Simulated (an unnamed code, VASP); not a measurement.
# TaN in two plane-wave programs

One calculation is typed for both programs; each brings its own data sets. How far apart do they land? The cell is taken from a series of runs on this material, whose earlier steps may have relaxed, scaled, displaced or heated it; both programs get it as it stands.

Method: plane waves, with VASP 6.6.1 beside it; LDA, in the unnamed code.

## (1) The starting structure

Symmetry: R-3m, No. 166, trigonal system. Conventional cell: a = 3.197 Å, b = 3.197 Å, c = 7.161 Å, α = 90.00°, β = 90.00°, γ = 120.00°. Nearest to N lie 6 Ta at 2.20 Å. Nearest to Ta lie 6 N at 2.20 Å. Farther neighbours and most contacts between anions are not listed.

## (2) VASP: zone-centre phonons, LDA

Second derivatives magnify differences that forces hide, and they need a tight electronic threshold.

Lines of VASP's logs that name or quote its potential files are left out.

INCAR reads:

```
SYSTEM = TaN
PREC = Accurate
ENCUT = 600
EDIFF = 1E-08
NELM = 120
ISMEAR = 1
SIGMA = 0.2
LREAL = .FALSE.
ALGO = Normal
GGA = CA
NBANDS = 14
LASPH = .TRUE.
LORBIT = 11
LWAVE = .FALSE.
LCHARG = .FALSE.
ISIF = 2
IBRION = 8
GGA_COMPAT = .FALSE.
KPAR = 2
```

POSCAR reads:

```
TaN
1.0
   -0.1290936868      2.1316667648      2.1316667648
    2.1316667648     -0.1290936868      2.1316667648
    2.1316667648      2.1316667648     -0.1290936868
N Ta
1 1
Direct
    0.0000000000      0.0000000000      0.0000000000
    0.5000000000      0.5000000000      0.5000000000
```

KPOINTS reads:

```
Automatic mesh
0
Gamma
16 16 16
0 0 0
```

PAW data sets: N and Ta_pv (LDA family, release 64).

The run is started by

```
mpirun -np 2 vasp_std
```

Numbers of over 12 decimals in the logs are rounded to 6 here.

Output:

```text
[banner, memory and clock lines left out]
running    2 mpi-ranks, on    1 nodes
 distrk:  each k-point on    1 cores,    2 groups
 distr:  one band on    1 cores,    1 groups

 POSCAR found type information on POSCAR N Ta
 POSCAR found :  2 types and       2 ions
 LDA part: xc-table for (Slater(with rela. corr.)+CA(PZ))
 , standard interpolation
 POSCAR, INCAR and KPOINTS ok, starting setup
 FFT: planning ... GRIDC
 FFT: planning ... GRID_SOFT
 FFT: planning ... GRID
 WAVECAR not read
 entering main loop
       N       E                     dE             d eps       ncg     rms          rms(c)
DAV:   1     0.954469178127E+02    0.95447E+02   -0.97600E+03 11700   0.134E+03
DAV:   2    -0.239536088238E+02   -0.11940E+03   -0.11227E+03 14298   0.330E+02
DAV:   3    -0.270980860398E+02   -0.31445E+01   -0.31060E+01 13460   0.479E+01
DAV:   4    -0.271138025420E+02   -0.15717E-01   -0.15686E-01 13692   0.359E+00
DAV:   5    -0.271139182551E+02   -0.11571E-03   -0.11571E-03 13502   0.279E-01    0.241E+01
DAV:   6    -0.242536394033E+02    0.28603E+01   -0.67632E+00 12588   0.281E+01    0.101E+01
DAV:   7    -0.241308140947E+02    0.12283E+00   -0.38924E-01 14958   0.576E+00    0.684E+00
DAV:   8    -0.240902916556E+02    0.40522E-01   -0.13617E-01 14190   0.335E+00    0.115E+00
DAV:   9    -0.240870797459E+02    0.32119E-02   -0.91122E-03 13392   0.845E-01    0.248E-01
DAV:  10    -0.240868934305E+02    0.18632E-03   -0.42119E-04 15662   0.251E-01    0.640E-02
DAV:  11    -0.240868828191E+02    0.10611E-04   -0.25614E-05 12572   0.570E-02    0.130E-02
DAV:  12    -0.240868828522E+02   -0.33124E-07   -0.13033E-06 15222   0.114E-02    0.204E-03
DAV:  13    -0.240868828438E+02    0.84378E-08   -0.37042E-08 13124   0.192E-03
   1 F= -.24086883E+02 E0= -.24086918E+02  d E =0.104826E-03
 Linear response reoptimize wavefunctions to high precision
DAV:   1    -0.240868828435E+02    0.27148E-09   -0.39545E-09 14720   0.652E-04
DAV:   2    -0.240868828435E+02   -0.15461E-10   -0.13789E-10  7482   0.114E-04
 Linear response DOF=           2
 Linear response progress:
  Degree of freedom:   1/  2
       N       E                     dE             d eps       ncg     rms          rms(c)
RMM:   1    -0.232515999001E+00   -0.23252E+00    0.14734E-01 66663   0.295E+00
RMM:   2    -0.228382952140E+00    0.41330E-02   -0.42949E-03 52696   0.498E-01    0.153E-01
RMM:   3    -0.229221305711E+00   -0.83835E-03   -0.88639E-04 47860   0.180E-01    0.778E-02
RMM:   4    -0.230525852678E+00   -0.13045E-02   -0.44602E-04 48762   0.125E-01    0.217E-02
RMM:   5    -0.230624082290E+00   -0.98230E-04   -0.19652E-05 55519   0.318E-02    0.277E-03
RMM:   6    -0.230620616173E+00    0.34661E-05   -0.16628E-06 55268   0.706E-03    0.801E-04
RMM:   7    -0.230614722615E+00    0.58936E-05   -0.16660E-07 56482   0.193E-03    0.363E-04
RMM:   8    -0.230615919744E+00   -0.11971E-05   -0.39178E-08 61290   0.625E-04    0.153E-04
RMM:   9    -0.230615858197E+00    0.61547E-07   -0.40988E-09 61698   0.200E-04    0.224E-05
RMM:  10    -0.230615677479E+00    0.18072E-06   -0.28552E-09 61495   0.638E-05    0.138E-05
RMM:  11    -0.230615685044E+00   -0.75646E-08   -0.47493E-09 62879   0.227E-05    0.275E-06
 first order change of Fermi-energy  -0.11717E-03
 force on displaced ion       1 direction 1 :  -7.709   0.287   0.287
 Linear response progress:
  Degree of freedom:   2/  2
       N       E                     dE             d eps       ncg     rms          rms(c)
RMM:   1    -0.135335030151E+00   -0.13534E+00    0.11411E+01 31852   0.242E+01
RMM:   2    -0.164213020194E+00   -0.28878E-01   -0.28546E-02 48806   0.148E+00    0.110E-01
RMM:   3    -0.163547023488E+00    0.66600E-03   -0.21949E-03 57259   0.277E-01    0.506E-02
RMM:   4    -0.163105660776E+00    0.44136E-03   -0.17945E-04 62368   0.881E-02    0.190E-02
RMM:   5    -0.162929031995E+00    0.17663E-03   -0.17597E-05 62612   0.238E-02    0.477E-03
RMM:   6    -0.162917421814E+00    0.11610E-04   -0.27893E-06 60125   0.842E-03    0.849E-04
RMM:   7    -0.162915639424E+00    0.17824E-05   -0.43154E-07 64121   0.251E-03    0.333E-04
RMM:   8    -0.162917168291E+00   -0.15289E-05   -0.78700E-07 65487   0.888E-04    0.119E-04
RMM:   9    -0.162918257271E+00   -0.10890E-05   -0.21594E-07 65890   0.381E-04    0.416E-05
RMM:  10    -0.162918708057E+00   -0.45079E-06   -0.12325E-07 58805   0.224E-04    0.802E-06
RMM:  11    -0.162918709372E+00   -0.13155E-08   -0.53880E-08 68547   0.101E-04    0.498E-06
 first order change of Fermi-energy   0.45124E-03
 force on displaced ion       2 direction 1 :  -7.702   0.288   0.288
 Linear response finished
```

Parts of OUTCAR (step 2):

```text
ion  position               nearest neighbor table
   1  0.000  0.000  0.000-   2 2.20   2 2.20   2 2.20   2 2.20   2 2.20   2 2.20
   2  0.500  0.500  0.500-   1 2.20   1 2.20   1 2.20   1 2.20   1 2.20   1 2.20

  LATTYP: Found a trigonal (rhomboedric) cell.
 ALAT       =     3.0173948320
 COS(alpha) =     0.4386356741

 Subroutine GETGRP returns: Found 12 space group operations
 (whereof 12 operations were pure point group operations)

The static configuration has the point symmetry D_3d.

 Found    417 irreducible k-points:

   k-points           NKPTS =    417   k-points in BZ     NKDIM =    417   number of bands    NBANDS=     14

   dimension x,y,z NGX =    24 NGY =   24 NGZ =   24
   dimension x,y,z NGXF=    48 NGYF=   48 NGZF=   48

   ENCUT  =  600.0 eV  44.10 Ry    6.64 a.u.   6.03  6.03  6.03*2*pi/ulx,y,z

   NELECT =      16.0000    total number of electrons

 k-points in reciprocal lattice and weights: Automatic mesh
   0.00000000  0.00000000  0.00000000       0.000
   0.06250000  0.00000000  0.00000000       0.001
   0.12500000  0.00000000  0.00000000       0.001
   0.18750000 -0.00000000 -0.00000000       0.001
   0.25000000  0.00000000  0.00000000       0.001
   0.31250000  0.00000000  0.00000000       0.001
   0.37500000 -0.00000000 -0.00000000       0.001
   0.43750000  0.00000000  0.00000000       0.001
   0.50000000  0.00000000  0.00000000       0.001
[...]
-0.43750000  0.50000000  0.43750000       0.001
   0.50000000  0.50000000  0.50000000       0.000

 average (electrostatic) potential at core
       1 -60.8753       2 -35.1942

  Total       -1.0215070     -1.0215070     -1.0215070      0.6380392      0.6380392      0.6380392
  in kB      -77.4545940    -77.4545940    -77.4545940     48.3785904     48.3785904     48.3785904
  external PRESSURE =     -77.4545940 kB  Pullay stress =       0.0000000 kB

  energy-cutoff  :      600.00
  volume of cell :       21.13
      direct lattice vectors                 reciprocal lattice vectors
    -0.129093687  2.131666765  2.131666765    -0.214258548  0.228070492  0.228070492
     2.131666765 -0.129093687  2.131666765     0.228070492 -0.214258548  0.228070492
     2.131666765  2.131666765 -0.129093687     0.228070492  0.228070492 -0.214258548

 POSITION                                       TOTAL-FORCE (eV/Angst)
 -----------------------------------------------------------------------------------
      0.00000      0.00000      0.00000         0.000000      0.000000      0.000000
      2.06712      2.06712      2.06712         0.000000      0.000000     -0.000000
 -----------------------------------------------------------------------------------
    total drift:                                0.000000     -0.000000     -0.000000

 Eigenvectors and eigenvalues of the dynamical matrix
 ----------------------------------------------------

   1 f  =   12.262834 THz    77.049658 2PiTHz  409.044109 cm-1    50.714983 meV
             X         Y         Z           dx          dy          dz
      0.000000  0.000000  0.000000    -0.517775    0.771768   -0.253994
      2.067120  2.067120  2.067120     0.143974   -0.214601    0.070626

   2 f  =   12.262834 THz    77.049658 2PiTHz  409.044109 cm-1    50.714983 meV
             X         Y         Z           dx          dy          dz
      0.000000  0.000000  0.000000     0.592224    0.152294   -0.744518
      2.067120  2.067120  2.067120    -0.164676   -0.042347    0.207023

   3 f  =   11.583270 THz    72.779834 2PiTHz  386.376311 cm-1    47.904536 meV
             X         Y         Z           dx          dy          dz
      0.000000  0.000000  0.000000     0.556256    0.556256    0.556256
      2.067120  2.067120  2.067120    -0.154637   -0.154637   -0.154637

   4 f/i=    0.001155 THz     0.007254 2PiTHz    0.038512 cm-1     0.004775 meV
             X         Y         Z           dx          dy          dz
      0.000000  0.000000  0.000000    -0.160461   -0.048510    0.208972
      2.067120  2.067120  2.067120    -0.577066   -0.174458    0.751524

   5 f/i=    0.001155 THz     0.007254 2PiTHz    0.038512 cm-1     0.004775 meV
             X         Y         Z           dx          dy          dz
      0.000000  0.000000  0.000000     0.148657   -0.213292    0.064635
      2.067120  2.067120  2.067120     0.534616   -0.767062    0.232446

   6 f/i=    0.001825 THz     0.011468 2PiTHz    0.060880 cm-1     0.007548 meV
             X         Y         Z           dx          dy          dz
      0.000000  0.000000  0.000000     0.154637    0.154637    0.154637
      2.067120  2.067120  2.067120     0.556256    0.556256    0.556256

 ELASTIC MODULI CONTR FROM IONIC RELAXATION (kBar)
 Direction    XX          YY          ZZ          XY          YZ          ZX
 --------------------------------------------------------------------------------
 XX           0.0000      0.0000      0.0000      0.0000      0.0000      0.0000
 YY           0.0000      0.0000      0.0000      0.0000      0.0000      0.0000
 ZZ           0.0000      0.0000      0.0000      0.0000      0.0000      0.0000
 XY           0.0000      0.0000      0.0000      0.0000      0.0000      0.0000
 YZ           0.0000      0.0000      0.0000      0.0000      0.0000      0.0000
 ZX           0.0000      0.0000      0.0000      0.0000      0.0000      0.0000
 --------------------------------------------------------------------------------
```

## (3) the unnamed code: zone-centre phonons, LDA

The unnamed code runs on its PAW soft_1 files.

The same cell, functional (in two slightly different forms), mesh and smearing now go to the unnamed code, which takes its cutoff from its data sets.

input.yaml reads:

```yaml
crystal:
  lattice:
    - [-0.1290936868, 2.1316667648, 2.1316667648]
    - [2.1316667648, -0.1290936868, 2.1316667648]
    - [2.1316667648, 2.1316667648, -0.1290936868]
  atoms:
    - { symbol: "N", position: [0.0, 0.0, 0.0] }
    - { symbol: Ta, position: [0.5, 0.5, 0.5] }
kpoints:
  mp_grid: { grid: [16, 16, 16] }
hamiltonian:
  xc: lda
  pseudopotentials: { kind: paw, paw: { folder: soft_1 }, xc_functional: pbe }
scf:
  occupations: { method: methfessel_paxton, width: 0.2 }
output:
  eigenvalues: true
phonons:
  method: dfpt
```

The run is started by

```
dft run input.yaml --threads 4 --pin off --max-ram 10240MiB --backend cpu --events-out ev --progress --plain --runs-dir out
```

Output:

```text
Engine: dft, aarch64-unknown-linux-gnu
Pseudopotentials: kind: paw
Pseudopotential: N, paw, valence charge 5, recommended cutoff 420 eV (normal), soft_1/N.paw
Pseudopotential: Ta, paw, valence charge 13, recommended cutoff 420 eV (normal), soft_1/Ta.paw
Functional definition: SPW92
  exchange = slater_x
  correlation = pw_c
Crystal: 2 atoms, lattice volume = 21.130 Å³
Basis set: ecut = 420 eV, 415 PW (Γ), exchange–correlation on 48×48×48 points (8 copies of the dense FFT grid, shifted against one another)
Bands: 13, of which v1, the nominal top of the filled ones, is band 9 counted from 1 (8 counted from 0)
Symmetry: 12 space group operations
k-points: 1098 of 4096 (irreducible under 2 space group operations, time reversal used)
Non-local potential: N, projectors of the file, l = 0: 2, l = 1: 2, l = 2: 1
Non-local potential: Ta, projectors of the file, l = 0: 3, l = 1: 2, l = 2: 2, l = 3: 1
PAW form: soft (Blöchl's): semilocal exchange-correlation on the pseudo side does not see the compensation charge
PAW frozen core: N, regenerated for the run's functional, and the local potential with it (the file was generated under x = pbe(κ = 0.804, μ = 0.219515), c = pbe(β = 0.066725))
PAW frozen core: Ta, regenerated for the run's functional, and the local potential with it (the file was generated under x = pbe(κ = 0.804, μ = 0.219515), c = pbe(β = 0.066725))
PAW one-centre angular grid: N, 110 points (default); XC on 64 Gauss nodes
PAW one-centre angular grid: Ta, 590 points (default); XC on 64 Gauss nodes
Initial density: superposition of atomic densities (chi_scale 0.1, normalization cell, long waves kept (reshape's long-wave potential 0.00 eV rms))
Initial wavefunctions: pseudopotential atomic-orbital guess
Functional: x = slater, c = lda
SCF iter   1: F=—  HF=-10059.508995 eV  |F-HF|=—  |Δ(HF+E_count)|=         —  Δρ=4.81e-2  dr2=4.87e-1  ethr=3.10e-3  ⟨swp⟩=5.0  Hψ=152611  notcnv=0
automatic band count: the SCF goes on with 17 bands, as 13 were too few: the levels above may hold too much charge
preconditioner: auto → none  [metal: Δε(μ)=0.009 eV  Ē_g=15.812 eV  σ=0.200 eV  W_gap=0.04  n_scr=8 (ndim 8)  ℏωp=25.5 eV  f_vac=0.000  D(μ)=0.69/eV (n_scr^D=6)  sad-step TF]
SCF iter   2: F=—  HF=-10059.466310 eV  |F-HF|=—  |Δ(HF+E_count)|=   4.27e-2  S|Δr|=    0.00e0  Δρ=3.36e-2  dr2=2.71e-1  ethr=2.70e-3  ⟨swp⟩=1.0  Hψ=27450  notcnv=0  defer=5
SCF iter   3: F=—  HF=-10059.400723 eV  |F-HF|=—  |Δ(HF+E_count)|=   6.56e-2  S|Δr|=    0.00e0  Δρ=2.78e-3  dr2=4.10e-4  ethr=1.50e-3  ⟨swp⟩=2.5  Hψ=24256  notcnv=0  defer=5
SCF iter   4: F=—  HF=-10059.400781 eV  |F-HF|=—  |Δ(HF+E_count)|=   5.86e-5  S|Δr|=    0.00e0  Δρ=5.92e-4  dr2=8.70e-5  ethr=2.28e-6  ⟨swp⟩=2.9  Hψ=34731  notcnv=0  defer=1394
SCF iter   5: F=—  HF=-10059.400762 eV  |F-HF|=—  |Δ(HF+E_count)|=   1.92e-5  S|Δr|=    0.00e0  Δρ=6.15e-5  dr2=7.44e-7  ethr=4.83e-7  ⟨swp⟩=2.1  Hψ=19634  notcnv=0  defer=1394
SCF iter   6: F=—  HF=-10059.400762 eV  |F-HF|=—  |Δ(HF+E_count)|=   2.27e-7  S|Δr|=    0.00e0  Δρ=9.09e-6  dr2=6.09e-9  ethr=4.13e-9  ⟨swp⟩=2.3  Hψ=22736  notcnv=0  defer=1537
SCF iter   7: F=—  HF=-10059.400762 eV  |F-HF|=—  |Δ(HF+E_count)|=   1.02e-9  S|Δr|=    0.00e0  Δρ=9.35e-7  dr2=5.84e-11  ethr=3.38e-11  ⟨swp⟩=2.4  Hψ=25089  notcnv=0  defer=1541
SCF iter   8: F=-10059.400762 eV  HF=-10059.400762 eV  |F-HF|=0.00e0  |Δ(HF+E_count)|=  2.73e-11  S|Δr|=    0.00e0  Δρ=8.66e-8  dr2=1.08e-12  ethr=1.00e-12  ⟨swp⟩=9.2  Hψ=83025  notcnv=0
SCF 1 converged in 8 iterations: F = -10059.400762 eV  dr2 = 1.08e-12
  greatest PAW one-centre occupation: 0.999 electrons in one spin orbital (limit 2), on the Ta atom at site 1 (counted from 0), in its partial waves of l = 0
DFPT response loops at Γ: preconditioner auto → Kerker (q_TF=auto, 2.656 Å⁻¹) (partly filled bands, converged f_vac=0.000); β = 1.00, the filter's whole step (`scf.mixing.beta` (0.50) is not read by the response loops under this deck's `scf.mixing.preconditioner`; to damp them name `kerker` or `kerker_dos`, under which they read `scf.mixing.beta`, and type it under 1.00, their step now; both keys bind the ground state too); Broyden in place of MSR1
SCF converged after 8 iterations
Stability not checked: this state was not tested for a lower state beside it, because cold or Methfessel-Paxton smearing, or corrected tetrahedra, fill the levels in a way that the test cannot read (fill_not_monotonic; see scf.lower_state_search)
Free energy (F): -10059.400762 eV
Harris-Foulkes:  -10059.400762 eV  (|F-HF|=0.00e0)
Internal energy: -10059.400946 eV  (E = F + TS)
E sigma→0 (E₀):  -10059.400808 eV
Entropy (-TS):   0.000184 eV (0.092 meV/atom)
Fermi energy:    21.259665 eV
--- Per-component energies (eV) ---
  E_band       = -49.480486
  E_kinetic    = 525.178930
  E_local      = -570.444469  (includes V_loc(G=0)·N_el)
  E_nonlocal   = 30.312847
  E_hartree    = 202.508411
  E_xc         = -378.738175
  E_vxc        = -310.839648  (∫ρ·V_xc dr)
  E_paw        = -8176.625709  (= ΣΔE_a)
  E_vpaw       = -128.705856  (= ΣTr[D̂ρ^β])
  E_aug_tail   = 0.000918  (compensation charges beyond the density's cutoff)
  E_ewald      = -1691.932740
  E_core_change = 0.339041  (= ΣΔE_core)
  E_smearing   = 0.000184  (= −TS)
  E_closure    = -0.000000  (closes the sum)
  Σ components = -10059.400762   (vs F -10059.400762, Δ=0.00e0)
--- Band table (eV; the first three rows and the last of 1098) ---
  k-point 0: bands = [... 5 lower, 17.4356, 17.4356, 17.9011, 18.6713, 18.6713, 20.0194, 21.4801, 21.4801, ... 4 higher]
  k-point 1: bands = [... 5 lower, 16.9003, 17.0517, 17.5582, 18.8829, 19.0139, 20.1708, 21.8482, 21.8535, ... 4 higher]
  k-point 2: bands = [... 5 lower, 15.8655, 16.3132, 16.9113, 19.2769, 19.5101, 20.4962, 22.7481, 22.7678, ... 4 higher]
  k-point 1097: bands = [... 5 lower, 11.0584, 13.2400, 13.2400, 23.6861, 23.8271, 23.8271, 25.0217, 29.3162, ... 4 higher]
--- Phonons (Γ-DFPT): 2 representative perturbations + reference, on 1098 of 4096 k-points (Σ response iterations 6) ---
  k mesh reduced under 2 symmetry operations, with k and −k counted as one. Each operation leaves every solved perturbation unchanged. A smaller set is not used because it would not reduce the number of displacements times k-points to solve
  ASR residual: 7.142e-5 → 0.000e0 eV/Å²; symmetrization residual: 8.873e-7 eV/Å²
  ASR residual per site (eV/Å²): 2.15e-5 7.14e-5
  Γ frequencies (cm⁻¹): 0.00 0.00 0.00 384.45 405.82 405.82
  non-analytic LO–TO correction: not included (Born effective charges unavailable; polar crystals: no LO–TO splitting at Γ)
```

Run time: 25 s. Hardware: 4 threads of Arm Neoverse V1, shared host; peak memory 1.2 GiB.

In the SCF lines HF is the Harris–Foulkes energy and dr2 the Hartree energy of the density residual, in eV; the loop may stop once dr2 is under the threshold and the program's other checks hold. Hψ counts applications of the Hamiltonian.

## (4) Side by side

Known differences besides the potentials themselves: the two LDA forms differ slightly; the data sets hold 18 valence electrons in the unnamed code (on its PAW soft_1 files) and 16 in VASP; the cutoff is 420 eV in the unnamed code and 600 eV in VASP; VASP's log shows a relativistic correction to its local exchange, the unnamed code's none. Total energies have different zeros and are not compared.

Compared:

```
                  quantity  unnamed  VASP  difference
     optical mode 1 (cm⁻¹)   384.4  386.4     -0.50 %
optical mode 2 to 3 (cm⁻¹)   405.8  409.0     -0.79 %
```

Modes are paired by rising frequency, not by their patterns, so a pair may set unlike modes beside each other; they are those without the splitting of longitudinal modes.

## (5) Outcome

```yaml
r_m_s_difference_of_the_optical_zone_centre_modes_each_program_s_sorted_by_frequency_zone_centre_phonons_lda: 2.9 cm⁻¹
difference_in_optical_mode_2_to_3_zone_centre_phonons_lda: -0.8 %
```

What this shows: The r.m.s. difference of the optical zone-centre modes, each program's sorted by frequency is 2.9 cm⁻¹ (zone-centre phonons, LDA). The data sets hold unlike numbers of valence electrons (18 in the unnamed code and 16 in VASP), so part of the differences may come from the potentials. Among the rows given in per cent, the largest difference of the zone-centre phonons, LDA pair is in optical mode 2 to 3, -0.8 %. How closely two codes agree says nothing of how well the functional describes the real material.

[Lines on the potential files, build, host, timing and source positions are cut from VASP's logs without a mark.]

[Logs are printed without paths, hosts, clocks, repeated set-up lines and the standing remarks that a program may print on its own settings, such as how far it seeks lower states.]

[Hosts, paths, dates, database ids (printed as entryN), source tags and the programs' standing remarks are cut or masked in the printed files.]

[VASP runs that did not converge can be left out without a line of their own.]
